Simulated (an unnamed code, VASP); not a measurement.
# Ga8Sb5P3 (GaP0.40Sb0.60, zinc blende): VASP beside the unnamed code, part 2 of 2

Wanted: the spread between two codes on one cell, functional and k mesh. The cell is invented: As first built, before any earlier steps moved the atoms or strained the cell (in the runner's words): 1x2x2 conventional cells of the GaSb type (32 atoms: 6 P, 16 Ga, 10 Sb); Sb/P share their sites, the best of 600 random draws by like-pair counts in two shells; start lattice by linear mixing of the end members' cells; atoms moved at random by 0.02 A. It may not be a known or stable phase. Of the first pair: The structure shown is the start of the unnamed-code relaxation below; VASP solves that cell, so the two are compared at the walk's first step.

VASP 6.6.1 and the unnamed code.

So far. Step 3 (VASP: single point, PBE, start cell, pair 1): The run ends at a pressure of 4.26 GPa, with forces up to 2.2 eV/Å.

## 4. Differences

Known differences besides the potentials themselves: the data sets hold 388 valence electrons in the unnamed code (on its default PAW (the set named soft_2) files) and 288 in VASP; the cutoff is 420 eV in the unnamed code and 400 eV in VASP (PREC = Accurate, projectors in real space). Total energies have different zeros and are not compared.

Forces on 8 of the 32 atoms, those with the largest forces and the largest differences (eV/Å; atoms numbered as in POSCAR):

```csv
atom,"unnamed code x, y, z","VASP x, y, z"
Ga8,"-2.067, -0.064, 0.034","-2.079, -0.066, 0.035"
Ga9,"-0.126, 0.069, -2.155","-0.127, 0.071, -2.171"
Ga13,"1.245, -1.193, 0.894","1.254, -1.202, 0.899"
Ga15,"0.720, 1.431, -1.272","0.723, 1.439, -1.282"
Ga19,"-2.154, 0.132, -0.131","-2.168, 0.132, -0.132"
Ga21,"-0.012, 2.061, -0.022","-0.013, 2.075, -0.023"
Ga22,"1.016, -0.630, 1.739","1.021, -0.633, 1.752"
Sb24,"0.630, -0.701, 0.009","0.641, -0.711, 0.011"
```

The forces differ by 6.0 meV/Å r.m.s., which is 0.8 % of the r.m.s. force of 0.742 eV/Å (both taken over all components).

## 5. The unnamed code: relaxation, PBE

This run makes the geometry at which the two programs are then compared. The cell compared in this pair holds 839.17 Å³, against 801.22 Å³ for the pair before.

The structure compared here is the end of the unnamed-code relaxation.

This is the run of step 2 again, met here at its other cell.

## 6. VASP: single point, PBE, relaxed cell, pair 2

The same cell, functional, mesh and smearing now go to VASP, with its own data sets.

Input file INCAR:

```
SYSTEM = Ga8Sb5P3
PREC = Accurate
ENCUT = 500
EDIFF = 1E-06
NELM = 120
ISMEAR = -1
SIGMA = 0.01
LREAL = Auto
ALGO = Normal
GGA = PE
NBANDS = 168
LORBIT = 11
LWAVE = .FALSE.
LCHARG = .FALSE.
ISIF = 2
ISYM = 0
LASPH = .TRUE.
GGA_COMPAT = .FALSE.
EFERMI = MIDGAP
KPAR = 4
```

Input file POSCAR:

```
Ga8Sb5P3
1.0
    5.9290390000     -0.0007310000      0.0007120000
   -0.0014610000     11.8968760000     -0.0079540000
    0.0014230000     -0.0079540000     11.8968790000
P Ga Sb
6 16 10
Direct
    0.7490000000      0.1173700000      0.1250200000
    0.7502500000      0.3754600000      0.3747800000
    0.2491300000      0.8774100000      0.1150500000
    0.2490500000      0.6351900000      0.8728100000
    0.7489700000      0.6251900000      0.6328500000
    0.7484000000      0.8679100000      0.8823400000
    0.9802400000      0.9889600000      0.0082200000
    0.9601100000      0.2487300000      0.2485700000
    0.4927200000      0.9981200000      0.2285200000
    0.5210400000      0.2388000000      0.0107000000
    0.0095600000      0.9986300000      0.4996500000
    0.0094800000      0.2506100000      0.7515400000
    0.5219000000      0.9870500000      0.7631900000
    0.5127800000      0.2607700000      0.4894000000
    0.0300100000      0.5121200000      0.9902200000
    0.0298900000      0.7600500000      0.2380600000
    0.5173500000      0.4911300000      0.2591300000
    0.4780000000      0.7589100000      0.9913100000
    0.9601300000      0.5016200000      0.5015600000
    0.9801800000      0.7420300000      0.7612500000
    0.4926900000      0.5217300000      0.7521400000
    0.5209800000      0.7394500000      0.5113700000
    0.2504300000      0.1274400000      0.3659300000
    0.2492500000      0.3722400000      0.1268400000
    0.2510500000      0.1166800000      0.8829900000
    0.2505700000      0.3842700000      0.6227900000
    0.7485100000      0.1246000000      0.6256000000
    0.7498800000      0.3811400000      0.8763800000
    0.2490500000      0.6233800000      0.3779500000
    0.7509600000      0.6296800000      0.1205300000
    0.7498400000      0.8738500000      0.3691000000
    0.2511500000      0.8671900000      0.6335600000
```

Input file KPOINTS:

```
Points of the shifted mesh
12
Reciprocal
 0.0000000000  0.2500000000  0.2500000000 1
 0.0000000000  0.2500000000  0.7500000000 1
 0.0000000000  0.7500000000  0.2500000000 1
 0.0000000000  0.7500000000  0.7500000000 1
 0.3333333333  0.2500000000  0.2500000000 1
 0.3333333333  0.2500000000  0.7500000000 1
 0.3333333333  0.7500000000  0.2500000000 1
 0.3333333333  0.7500000000  0.7500000000 1
 0.6666666667  0.2500000000  0.2500000000 1
 0.6666666667  0.2500000000  0.7500000000 1
 0.6666666667  0.7500000000  0.2500000000 1
 0.6666666667  0.7500000000  0.7500000000 1
```

PAW data sets: P, Ga_d and Sb (PBE family, release 64).

Started as:

```
> mpirun -np 4 vasp_std
```

Numbers of over 12 decimals in the logs are rounded to 6 here.

Log:

```text
[... set-up lines as in an earlier step ...]
 entering main loop
       N       E                     dE             d eps       ncg     rms          rms(c)
DAV:   1     0.320768915556E+04    0.32077E+04   -0.11322E+05  4056   0.222E+03
DAV:   2     0.612221259568E+03   -0.25955E+04   -0.25284E+04  4176   0.636E+02
DAV:   3    -0.510902073581E+02   -0.66331E+03   -0.61716E+03  4832   0.215E+02
DAV:   4    -0.123109185903E+03   -0.72019E+02   -0.69793E+02  4760   0.655E+01
[...]
DAV:  15    -0.127013321471E+03   -0.12246E-04   -0.90465E-05  5272   0.612E-02    0.544E-03
DAV:  16    -0.127013323623E+03   -0.21515E-05   -0.18806E-05  4344   0.342E-02    0.255E-03
DAV:  17    -0.127013323842E+03   -0.21976E-06   -0.55299E-06  3256   0.182E-02
   1 F= -.12701332E+03 E0= -.12701332E+03  d E =-.918948E-12
```

Hardware: 4 MPI ranks of Intel Xeon Platinum 8259CL at 2.50GHz (Skylake/Cascade Lake), shared host.

Parts of OUTCAR (step 6):

```text
  Total        0.2441190      0.2361240      0.2627239     -0.0078425      0.0397616      0.0078845
  in kB        0.4660818      0.4508173      0.5016029     -0.0149732      0.0759145      0.0150534
  external PRESSURE =       0.4728340 kB  Pullay stress =       0.0000000 kB

 POSITION                                       TOTAL-FORCE (eV/Angst)
 -----------------------------------------------------------------------------------
      4.44086      1.39479      1.48695        -0.002047     -0.001477      0.013035
      4.44825      4.46327      4.45626        -0.008817     -0.007750      0.005401
      1.47598     10.43734      1.36193        -0.005191      0.000019     -0.011154
      1.47694      7.54965     10.37884        -0.003909      0.007618      0.002869
      4.44066      7.43223      7.52450        -0.003221     -0.004284      0.004573
      4.43728     10.31785     10.49072        -0.000783      0.000417     -0.002328
      5.81045     11.76475      0.09062        -0.003480      0.000968      0.000746
      5.69252      2.95643      2.95591         0.002049      0.004446     -0.001883
      2.92022     11.87233      2.71109         0.001037     -0.001685     -0.008460
      3.08893      2.84051      0.12577         0.006410     -0.007878      0.008836
      0.05593     11.87660      5.93634         0.001185      0.001368     -0.001491
      0.05691      2.97549      8.93899         0.000844      0.000485     -0.000817
      3.09401     11.73636      9.07210         0.001554     -0.008736      0.006467
      3.04061      3.09808      5.82062         0.011547      0.006630     -0.005459
[...]
-----------------------------------------------------------------------------------
    total drift:                               -0.006770     -0.001636      0.006199

  FREE ENERGIE OF THE ION-ELECTRON SYSTEM (eV)
  ---------------------------------------------------
  free  energy   TOTEN  =      -127.0133238423 eV

  energy  without entropy=     -127.0133238423  energy(sigma->0) =     -127.01332384

[... 1 part as in an earlier step ...]

[... 2 further parts left out ...]
[key lines of the parts left out:]
E-fermi :   4.9964
```

The run ends at a pressure of 0.05 GPa, with forces up to 0.016 eV/Å.

## 7. Side by side

What differs besides the data sets and the points named for the pairs above, as far as they apply: the data sets hold 388 valence electrons in the unnamed code (on its default PAW (the set named soft_2) files) and 288 in VASP; the cutoff is 420 eV in the unnamed code and 500 eV in VASP (PREC = Accurate, projectors in real space); the unnamed code's pressure holds a Pulay correction, VASP's none. Total energies have different zeros and are not compared.

Both answers:

```csv
quantity,unnamed code,VASP,difference
pressure (GPa),0.00,0.05,-0.05
gap on the k mesh (eV),0.534,0.527,+0.007
```

The largest component of a force difference here is 9 meV/Å. A gap on the mesh is an upper bound, since the band edges may lie between its points.

## 8. The unnamed code: relaxation, LDA

The two programs are compared at the cell with which this relaxation starts, whose forces are those of its first step. The cell compared in this pair holds 801.22 Å³, against 839.17 Å³ for the pair before.

The structure compared here is the start of the unnamed-code relaxation; VASP solves that cell, so the two are compared at the walk's first step.

Input file input.yaml:

```yaml
crystal:
  lattice:
    - [5.851, 0.0, 0.0]
    - [0.0, 11.702, 0.0]
    - [0.0, 0.0, 11.702]
  atoms:
    - { symbol: P, position: [0.74089, 0.12603, 0.12457] }
    - { symbol: P, position: [0.74486, 0.37619, 0.37492] }
    - { symbol: P, position: [0.26008, 0.8712, 0.12363] }
    - { symbol: P, position: [0.25017, 0.62435, 0.87611] }
    - { symbol: P, position: [0.75304, 0.62582, 0.62511] }
    - { symbol: P, position: [0.74763, 0.87531, 0.87653] }
    - { symbol: Ga, position: [0.00042, 0.99641, 0.00289] }
    - { symbol: Ga, position: [0.99831, 0.25151, 0.24915] }
    - { symbol: Ga, position: [0.50371, 0.99944, 0.25256] }
    - { symbol: Ga, position: [0.50448, 0.24891, 0.99502] }
    - { symbol: Ga, position: [0.0012, 0.99832, 0.50169] }
    - { symbol: Ga, position: [0.00131, 0.24937, 0.74839] }
    - { symbol: Ga, position: [0.49711, 0.00252, 0.75166] }
    - { symbol: Ga, position: [0.49928, 0.25056, 0.50158] }
    - { symbol: Ga, position: [0.99939, 0.49692, 0.00285] }
    - { symbol: Ga, position: [0.99892, 0.74896, 0.25006] }
    - { symbol: Ga, position: [0.49675, 0.49816, 0.25039] }
    - { symbol: Ga, position: [0.4976, 0.75075, 0.00071] }
    - { symbol: Ga, position: [0.0068, 0.49956, 0.50018] }
    - { symbol: Ga, position: [0.99819, 0.75206, 0.75086] }
    - { symbol: Ga, position: [0.50136, 0.50326, 0.75052] }
    - { symbol: Ga, position: [0.50099, 0.74779, 0.49704] }
    - { symbol: Sb, position: [0.24831, 0.1252, 0.37316] }
    - { symbol: Sb, position: [0.24679, 0.37633, 0.12406] }
    - { symbol: Sb, position: [0.24807, 0.12445, 0.87316] }
    - { symbol: Sb, position: [0.25302, 0.37748, 0.62682] }
    - { symbol: Sb, position: [0.75534, 0.12166, 0.62659] }
    - { symbol: Sb, position: [0.74963, 0.3774, 0.87394] }
    - { symbol: Sb, position: [0.25288, 0.6281, 0.37611] }
    - { symbol: Sb, position: [0.75059, 0.6248, 0.12598] }
    - { symbol: Sb, position: [0.74953, 0.8731, 0.37616] }
    - { symbol: Sb, position: [0.25589, 0.87578, 0.62696] }
kpoints:
  mp_grid: { grid: [3, 2, 2], shift: [0.0, 0.5, 0.5] }
hamiltonian:
  xc: lda
scf:
  occupations: { method: fermi_dirac, width: 0.01 }
output:
  forces: true
  stress: true
relax:
  f_tol: 0.02
  max_steps: 45
  cell: { stress_tol: 0.1 }
```

Started as:

```
> dft run input.yaml --threads 8 --pin off --max-ram 15360MiB --backend cpu --events-out ev --progress --plain --runs-dir out
```

Log:

```text
[...]
Crystal: 32 atoms, lattice volume = 801.217 Å³
Basis set: ecut = 420 eV, 15715 PW (Γ)
Bands: 233, of which v1, the nominal top of the filled ones, is band 194 counted from 1 (193 counted from 0)
Symmetry: 1 space group operations
[...]
k-points: 6 of 12 (time reversal used)
[...]
- { symbol: Sb, position: [0.250766, 0.116925, 0.882992] }
    - { symbol: Sb, position: [0.250865, 0.384619, 0.622451] }
    - { symbol: Sb, position: [0.748410, 0.124419, 0.625757] }
    - { symbol: Sb, position: [0.749493, 0.381003, 0.876487] }
    - { symbol: Sb, position: [0.248758, 0.623387, 0.377925] }
    - { symbol: Sb, position: [0.750442, 0.629501, 0.120694] }
    - { symbol: Sb, position: [0.749434, 0.873736, 0.369192] }
    - { symbol: Sb, position: [0.250821, 0.867230, 0.633326] }
[key lines of the parts left out:]
SCF converged after 5 iterations
Free energy (F): -127031.755644 eV
Fermi energy:    8.318707 eV
P = ⅓ Tr σ = 0.0050 GPa (0.050 kbar)
```

The job ended after 2.4 min (8 threads of Arm Neoverse V2, shared host; peak memory 4.9 GiB).

## 9. VASP: single point, LDA, start cell

The same cell, functional (in two slightly different forms), mesh and smearing now go to VASP, with its own data sets.

INCAR: that of step 6 with these lines changed.

```diff
@@ -2,3 +2,3 @@
 PREC = Accurate
-ENCUT = 500
+ENCUT = 400
 EDIFF = 1E-06
@@ -9,3 +9,3 @@
 ALGO = Normal
-GGA = PE
+GGA = CA
 NBANDS = 168
```

Input file POSCAR:

```
Ga8Sb5P3
1.0
    5.8510000000      0.0000000000      0.0000000000
    0.0000000000     11.7020000000      0.0000000000
    0.0000000000      0.0000000000     11.7020000000
P Ga Sb
6 16 10
Direct
    0.7408819005      0.1260297385      0.1245684498
    0.7448641258      0.3761921039      0.3749188173
    0.2600752008      0.8712015040      0.1236284396
    0.2501623654      0.6243462656      0.8761066484
    0.7530336695      0.6258160998      0.6251068193
    0.7476328833      0.8753119125      0.8765339258
    0.0004272774      0.9964108699      0.0028883951
    0.9983079815      0.2515125620      0.2491539908
    0.5037087677      0.9994359938      0.2525636643
    0.5044778670      0.2489061699      0.9950179457
    0.0011963767      0.9983165271      0.5016920185
    0.0013160144      0.2493676295      0.7483934370
    0.4971116049      0.0025209366      0.7516578363
    0.4992821740      0.2505640062      0.5015809263
    0.9993847206      0.4969236028      0.0028542130
    0.9989232610      0.7489574432      0.2500598188
    0.4967526918      0.4981627072      0.2503930952
    0.4976072466      0.7507520082      0.0007092805
    0.0068022560      0.4995641771      0.5001794565
    0.9981883439      0.7520594770      0.7508631003
    0.5013672876      0.5032558537      0.7505212784
    0.5009912835      0.7477867031      0.4970432405
    0.2483165271      0.1252008204      0.3731584345
    0.2467954196      0.3763288327      0.1240642625
    0.2480772518      0.1244488122      0.8731584345
    0.2530165784      0.3774824816      0.6268159289
    0.7553409674      0.1216629636      0.6265937447
    0.7496325414      0.3773970261      0.8739360793
    0.2528798496      0.6280977611      0.3761066484
    0.7505896428      0.6247991796      0.1259784652
    0.7495299949      0.8730986156      0.3761579217
    0.2558878824      0.8757819176      0.6269612032
```

KPOINTS is that of step 6.

The projector-augmented-wave data sets are P, Ga_d and Sb (LDA family, release 64).

Started as:

```
> mpirun -np 4 vasp_std
```

Log:

```text
[banner, memory and clock lines left out]
running    4 mpi-ranks, on    1 nodes
[...]
LDA part: xc-table for (Slater(with rela. corr.)+CA(PZ))
 , standard interpolation
 POSCAR, INCAR and KPOINTS ok, starting setup
[...]
entering main loop
       N       E                     dE             d eps       ncg     rms          rms(c)
DAV:   1     0.296355597606E+04    0.29636E+04   -0.10077E+05  4112   0.197E+03
DAV:   2     0.470494749238E+03   -0.24931E+04   -0.24334E+04  4384   0.562E+02
DAV:   3    -0.806064179523E+02   -0.55110E+03   -0.50864E+03  4712   0.192E+02
DAV:   4    -0.144356414120E+03   -0.63750E+02   -0.62217E+02  4936   0.623E+01
[...]
DAV:  13    -0.144969630660E+03   -0.10045E-04   -0.10820E-04  4704   0.118E-01    0.809E-03
DAV:  14    -0.144969636044E+03   -0.53834E-05   -0.67091E-05  5496   0.459E-02    0.499E-03
DAV:  15    -0.144969636662E+03   -0.61833E-06   -0.97112E-06  3592   0.263E-02
   1 F= -.14496964E+03 E0= -.14496964E+03  d E =-.262445E-19
```

Hardware: 4 MPI ranks of Intel Xeon Platinum 8259CL at 2.50GHz (Skylake/Cascade Lake), shared host.

From OUTCAR (step 9):

```text
  Total       -1.6180170     -0.9645204     -1.4777946      0.2460440      0.5851727      1.5006981
  in kB       -3.2355147     -1.9287312     -2.9551148      0.4920091      1.1701576      3.0009146
  external PRESSURE =      -2.7064536 kB  Pullay stress =       0.0000000 kB

 POSITION                                       TOTAL-FORCE (eV/Angst)
 -----------------------------------------------------------------------------------
      4.33490      1.47480      1.45770         0.347747     -0.182134      0.044252
      4.35820      4.40220      4.38730         0.173243     -0.088422      0.074328
      1.52170     10.19480      1.44670        -0.454447      0.320145      0.237781
      1.46370      7.30610     10.25220        -0.124577      0.154766     -0.009807
      4.40600      7.32330      7.31500        -0.093418     -0.018391     -0.001774
      4.37440     10.24290     10.25720        -0.061894     -0.052546      0.034135
      0.00250     11.66000      0.03380        -0.757372     -0.651551      0.724772
      5.84110      2.94320      2.91560        -1.922857     -0.061238      0.034811
      2.94720     11.69540      2.95550        -0.123194      0.071802     -2.018046
      2.95170      2.91270     11.64370         0.430411     -0.720117      1.282052
      0.00700     11.68230      5.87080         0.189993     -0.028734     -0.257295
      0.00770      2.91810      8.75770        -0.098272      0.283092      0.098851
      2.90860      0.02950      8.79590         1.163083     -1.119887      0.823002
      2.92130      2.93210      5.86950         0.983710      0.644664     -0.887144
[...]
-----------------------------------------------------------------------------------
    total drift:                                0.001814      0.002076      0.003469

  FREE ENERGIE OF THE ION-ELECTRON SYSTEM (eV)
  ---------------------------------------------------
  free  energy   TOTEN  =      -144.9696366620 eV

  energy  without entropy=     -144.9696366620  energy(sigma->0) =     -144.96963666

[... 2 parts as in an earlier step ...]

[... 1 further part left out ...]
[key lines of the parts left out:]
E-fermi :   5.2057
```

The run ends at a pressure of -0.27 GPa, with forces up to 2.0 eV/Å.

## 10. Side by side

What differs besides the data sets and the points named for the pairs above, as far as they apply: the two LDA forms differ slightly; the data sets hold 388 valence electrons in the unnamed code (on its default PAW (the set named soft_2) files) and 288 in VASP; VASP's log shows a relativistic correction to its local exchange, the unnamed code's none. Total energies have different zeros and are not compared.

Forces on 7 of the 32 atoms, those with the largest forces and the largest differences (eV/Å; atoms numbered as in POSCAR):

```csv
atom,"unnamed code x, y, z","VASP x, y, z"
Ga8,"-1.893, -0.058, 0.033","-1.923, -0.061, 0.035"
Ga9,"-0.121, 0.069, -1.984","-0.123, 0.072, -2.018"
Ga13,"1.143, -1.100, 0.811","1.163, -1.120, 0.823"
Ga15,"0.657, 1.320, -1.170","0.665, 1.340, -1.191"
Ga19,"-1.974, 0.133, -0.113","-2.008, 0.134, -0.116"
Ga21,"-0.013, 1.882, -0.020","-0.014, 1.913, -0.021"
Ga22,"0.931, -0.567, 1.606","0.945, -0.575, 1.633"
```

The forces differ by 12 meV/Å r.m.s., which is 1.7 % of the r.m.s. force of 0.688 eV/Å (both taken over all components).

## 11. What came out

```json
{"r.m.s. force difference (single point, PBE, start cell, pair 1)": "0.81 % of the r.m.s. force", "difference in gap on the k mesh (single point, PBE, relaxed cell, pair 2)": "0.0070 eV", "r.m.s. force difference (single point, LDA, start cell)": "1.7 % of the r.m.s. force"}
```

What this shows: The r.m.s. force difference is 1.7 % of the r.m.s. force (single point, LDA, start cell), within the 3 % picked in this series as the mark of a large difference. The data sets hold unlike numbers of valence electrons (388 in the unnamed code and 288 in VASP), so part of the differences may come from the potentials. 1 further pair of this series is not shown here. Such differences can come from data sets, numerical settings and the points named under the comparisons, not from the functional's error against experiment.

[Lines on the potential files, build, host, timing and source positions are cut from VASP's logs without a mark.]

[Logs are printed without paths, hosts, clocks, repeated set-up lines and the standing remarks that a program may print on its own settings, such as how far it seeks lower states.]

[Hosts, paths, dates, database ids (printed as entryN), source tags and the programs' standing remarks are cut or masked in the printed files.]

[VASP runs that did not converge can be left out without a line of their own.]
